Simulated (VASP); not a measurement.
# LaBeO3 in VASP: a series of runs, part 2 of 2

VASP 6.6.1. The steps go on from the part before.

**5. Single point, PBEsol**

Input file INCAR:

```
ALGO = Normal ; EDIFF = 1E-7
ENCUT = 520 ; GGA = PS
ISIF = 2 ; ISMEAR = 1
LASPH = True ; LCHARG = False
LREAL = False ; LWAVE = False
NBANDS = 24 ; NELM = 80
PREC = Accurate ; SIGMA = 0.1
```

Input file KPOINTS:

```
k-points
0
Gamma
  5 5 5
```

Input file POSCAR:

```
LaBeO3
1.0
    3.7075970000      0.0000000000      0.0000000000
    0.0000000000      3.7075970000      0.0000000000
    0.0000000000      0.0000000000      3.7075970000
La Be O
1 1 3
Direct
    0.0000000000      0.0000000000      0.0000000000
    0.5000000000      0.5000000000      0.5000000000
    0.5000000000      0.5000000000      0.0000000000
    0.5000000000      0.0000000000      0.5000000000
    0.0250000000      0.5000000000      0.5000000000
```

Potentials or basis: VASP PAW PBE potentials, release 64 (La, Be, O).

On the command line:

```bash
cat potpaw_PBE.64/La/POTCAR potpaw_PBE.64/Be/POTCAR potpaw_PBE.64/O/POTCAR > POTCAR
mpirun -np 1 vasp_std > vasp.out
```

OUTCAR:

```text
EDIFF = 1E-7
   ENCUT = 520
   GGA = PS
   ISIF = 2
   ISMEAR = 1
   LASPH = True
   LREAL = False
   NELM = 80
   PREC = Accurate

 ion  position               nearest neighbor table
   1  0.000  0.000  0.000-   3 2.62   4 2.62   4 2.62   3 2.62   3 2.62   4 2.62   4 2.62   3 2.62
                             5 2.62   5 2.62   5 2.62   5 2.62
   2  0.500  0.500  0.500-   5 1.76   4 1.85   3 1.85   3 1.85   4 1.85   5 1.95
   3  0.500  0.500  0.000-   2 1.85   2 1.85   1 2.62   1 2.62   1 2.62   1 2.62
   4  0.500  0.000  0.500-   2 1.85   2 1.85   1 2.62   1 2.62   1 2.62   1 2.62
   5  0.025  0.500  0.500-   2 1.76   2 1.95   1 2.62   1 2.62   1 2.62   1 2.62

  LATTYP: Found a simple cubic cell.
 ALAT       =     3.7075970000

  Lattice vectors:

 A1 = (   3.7075970000,   0.0000000000,   0.0000000000)
 A2 = (   0.0000000000,   3.7075970000,   0.0000000000)
 A3 = (   0.0000000000,   0.0000000000,   3.7075970000)

Analysis of symmetry for initial positions (statically):
=====================================================================
 Subroutine PRICEL returns:
 Original cell was already a primitive cell.

 Routine SETGRP: Setting up the symmetry group for a
 simple cubic supercell.

 Subroutine GETGRP returns: Found  8 space group operations
 (whereof  8 operations were pure point group operations)
 out of a pool of 48 trial point group operations.

The static configuration has the point symmetry C_4v.

Analysis of symmetry for dynamics (positions and initial velocities):
=====================================================================
 Subroutine PRICEL returns:
 Original cell was already a primitive cell.

 Routine SETGRP: Setting up the symmetry group for a
 simple cubic supercell.

 Subroutine GETGRP returns: Found  8 space group operations
[... 119 lines left out ...]
   IALGO  =     38    algorithm
   IMIX   =      4    mixing-type and parameters
     AMIX     =   0.40;   BMIX     =  1.00
     AMIX_MAG =   1.60;   BMIX_MAG =  1.00
  volume/ion in A,a.u.               =      10.19        68.79
  Fermi-wavevector in a.u.,A,eV,Ry     =   1.387084  2.621209 26.177650  1.924003
  Thomas-Fermi vector in A             =   2.511339
   LORBIT       =      0    0 simple, 1 ext, 2 COOP (PROOUT), +10 PAW based schemes
   GGA     = PS    functional components
   LHFCALC =     F    Hartree Fock is set to
   AEXX    =    0.0000 exact exchange contribution
   IVDW    =     0    specifies the selected vdW correction
   LEPSILON=     F    determine dielectric tensor
   LRPA    =     F    only Hartree local field effects (RPA)
 non-spin polarized calculation
 Methfessel and Paxton  Order N= 1 SIGMA  =   0.10
  energy-cutoff  :      520.00
  volume of cell :       50.97
 maximum number of plane-waves:      1385
 NGX is ok and might be reduce to    28
   NGX = 13   NGY = 13   NGZ = 13

 number of electron      30.9999986 magnetization

 Free energy of the ion-electron system (eV)
  ---------------------------------------------------
  ext. energy  EPLUGINS =         0.00000000
  ---------------------------------------------------
  free energy    TOTEN  =       -37.88882505 eV

  energy without entropy =      -37.88008108  energy(sigma->0) =      -37.88591040

 E-fermi :   6.8621     XC(G=0): -11.9773

 val. band max:        6.8289204769   @ k =   0.4000   0.4000   0.4000
 cond. band min:       6.8877392744   @ k =   0.2000   0.2000   0.2000
 fundamental gap:      0.0588187975
 Fermi energy:         6.8621409652

 k-point     1 :       0.0000    0.0000    0.0000
  band No.  band energies     occupation
      1     -23.0906      2.00000
      2     -10.8612      2.00000
      3      -8.7703      2.00000
      4      -8.7631      2.00000
      5      -6.6503      2.00000
      6      -6.6503      2.00000
[... 475 lines left out ...]
     23      12.5570      0.00000
     24      13.7588      0.00000

------------------------ aborting loop because EDIFF is reached ----------------------------------------

  FORCE on cell =-STRESS in cart. coord.  units (eV):
  Direction    XX          YY          ZZ          XY          YZ          ZX
  --------------------------------------------------------------------------------------
  -------------------------------------------------------------------------------------
  Total       -2.0797182     -2.2099561     -2.2099561     -0.0000000     -0.0000000      0.0000000
  in kB      -65.3788843    -69.4730975    -69.4730975     -0.0000000     -0.0000000      0.0000000
  external PRESSURE =     -68.1083597 kB  Pullay stress =       0.0000000 kB

 VOLUME and BASIS-vectors are now :
 -----------------------------------------------------------------------------
  energy-cutoff  :      520.00
  volume of cell :       50.97
      direct lattice vectors                 reciprocal lattice vectors
     3.707597000  0.000000000  0.000000000     0.269716477  0.000000000  0.000000000
     0.000000000  3.707597000  0.000000000     0.000000000  0.269716477  0.000000000
     0.000000000  0.000000000  3.707597000     0.000000000  0.000000000  0.269716477

 POSITION                                       TOTAL-FORCE (eV/Angst)
 -----------------------------------------------------------------------------------
      0.00000      0.00000      0.00000         0.077689     -0.000000      0.000000
      1.85380      1.85380      1.85380        -0.171528     -0.000000      0.000000
      1.85380      1.85380      0.00000         0.425628     -0.000000      0.000000
      1.85380      0.00000      1.85380         0.425628     -0.000000      0.000000
      0.09269      1.85380      1.85380        -0.757417      0.000000     -0.000000
 -----------------------------------------------------------------------------------
    total drift:                               -0.000014      0.000000      0.000001

  FREE ENERGIE OF THE ION-ELECTRON SYSTEM (eV)
  ---------------------------------------------------
  free  energy   TOTEN  =       -37.8888250549 eV

  energy  without entropy=      -37.8800810836  energy(sigma->0) =      -37.88591040
```

stdout:

```text
POSCAR found type information on POSCAR LaBeO
 POSCAR found :  3 types and       5 ions
 scaLAPACK will be used
 -----------------------------------------------------------------------------
|                                                                             |
|                                                                             |
|     You enforced a specific xc type in the INCAR file but a different       |
|     I HOPE YOU KNOW WHAT YOU ARE DOING!                                     |
|                                                                             |
 -----------------------------------------------------------------------------

 LDA part: xc-table for (Slater+PW92), standard interpolation
 POSCAR, INCAR and KPOINTS ok, starting setup
 FFT: planning ... GRIDC
 FFT: planning ... GRID_SOFT
 FFT: planning ... GRID
 WAVECAR not read
 entering main loop
```

Run time: 15 s. Hardware: 1 thread of Intel Xeon 6975P-C (Granite Rapids), shared host; peak memory 0.17 GiB.

What came out:

| Property | Result |
| --- | --- |
| Free energy | -37.8888 eV |
| Pressure | -6.8 GPa |
| Largest force | 0.757 eV/Å |
| Band gap on the k mesh | zero (an odd number of electrons rules out a gap without spin polarisation) |

Forces in eV/Å, atoms in the order of the input:
```
La   0.078  0.000  0.000
Be  -0.172  0.000  0.000
O    0.426  0.000  0.000
O    0.426  0.000  0.000
O   -0.757  0.000  0.000
```

Caveat: the cell stands under tension; the PAW data sets were made with another functional, which shifts forces and pressure a little; spin-orbit coupling is left out, which moves the levels of the heavy elements; an odd number of electrons without spin polarisation forces a metal; a magnetic or distorted state may lie lower.

**6. The runs side by side**

| cell | gap on the mesh (eV) | pressure (GPa) | largest force (eV/Å) |
| --- | --- | --- | --- |
| as given, atomic positions A | none | -7.2 | - |
| as given, atomic positions B | none | -7.2 | 0.15 |
| as given, atomic positions C | none | -7.1 | 0.45 |
| as given, atomic positions D | none | -6.8 | 0.76 |

Alike in all rows: task single point; level PBEsol; potentials or basis VASP PAW PBE potentials, release 64 (La, Be, O); no spin polarisation; k mesh 5 × 5 × 5; cutoff (eV) 520; smearing methfessel-paxton 0.1 eV.

Caveats: the cell stands under tension; the PAW data sets were made with another functional, which shifts forces and pressure a little; spin-orbit coupling is left out, which moves the levels of the heavy elements; an odd number of electrons without spin polarisation forces a metal; a magnetic or distorted state may lie lower.

Total energies depend on the potentials used, so only differences within one code and one set of settings carry meaning.

The gap in the log of VASP goes by the Fermi energy; the results here count the filled bands.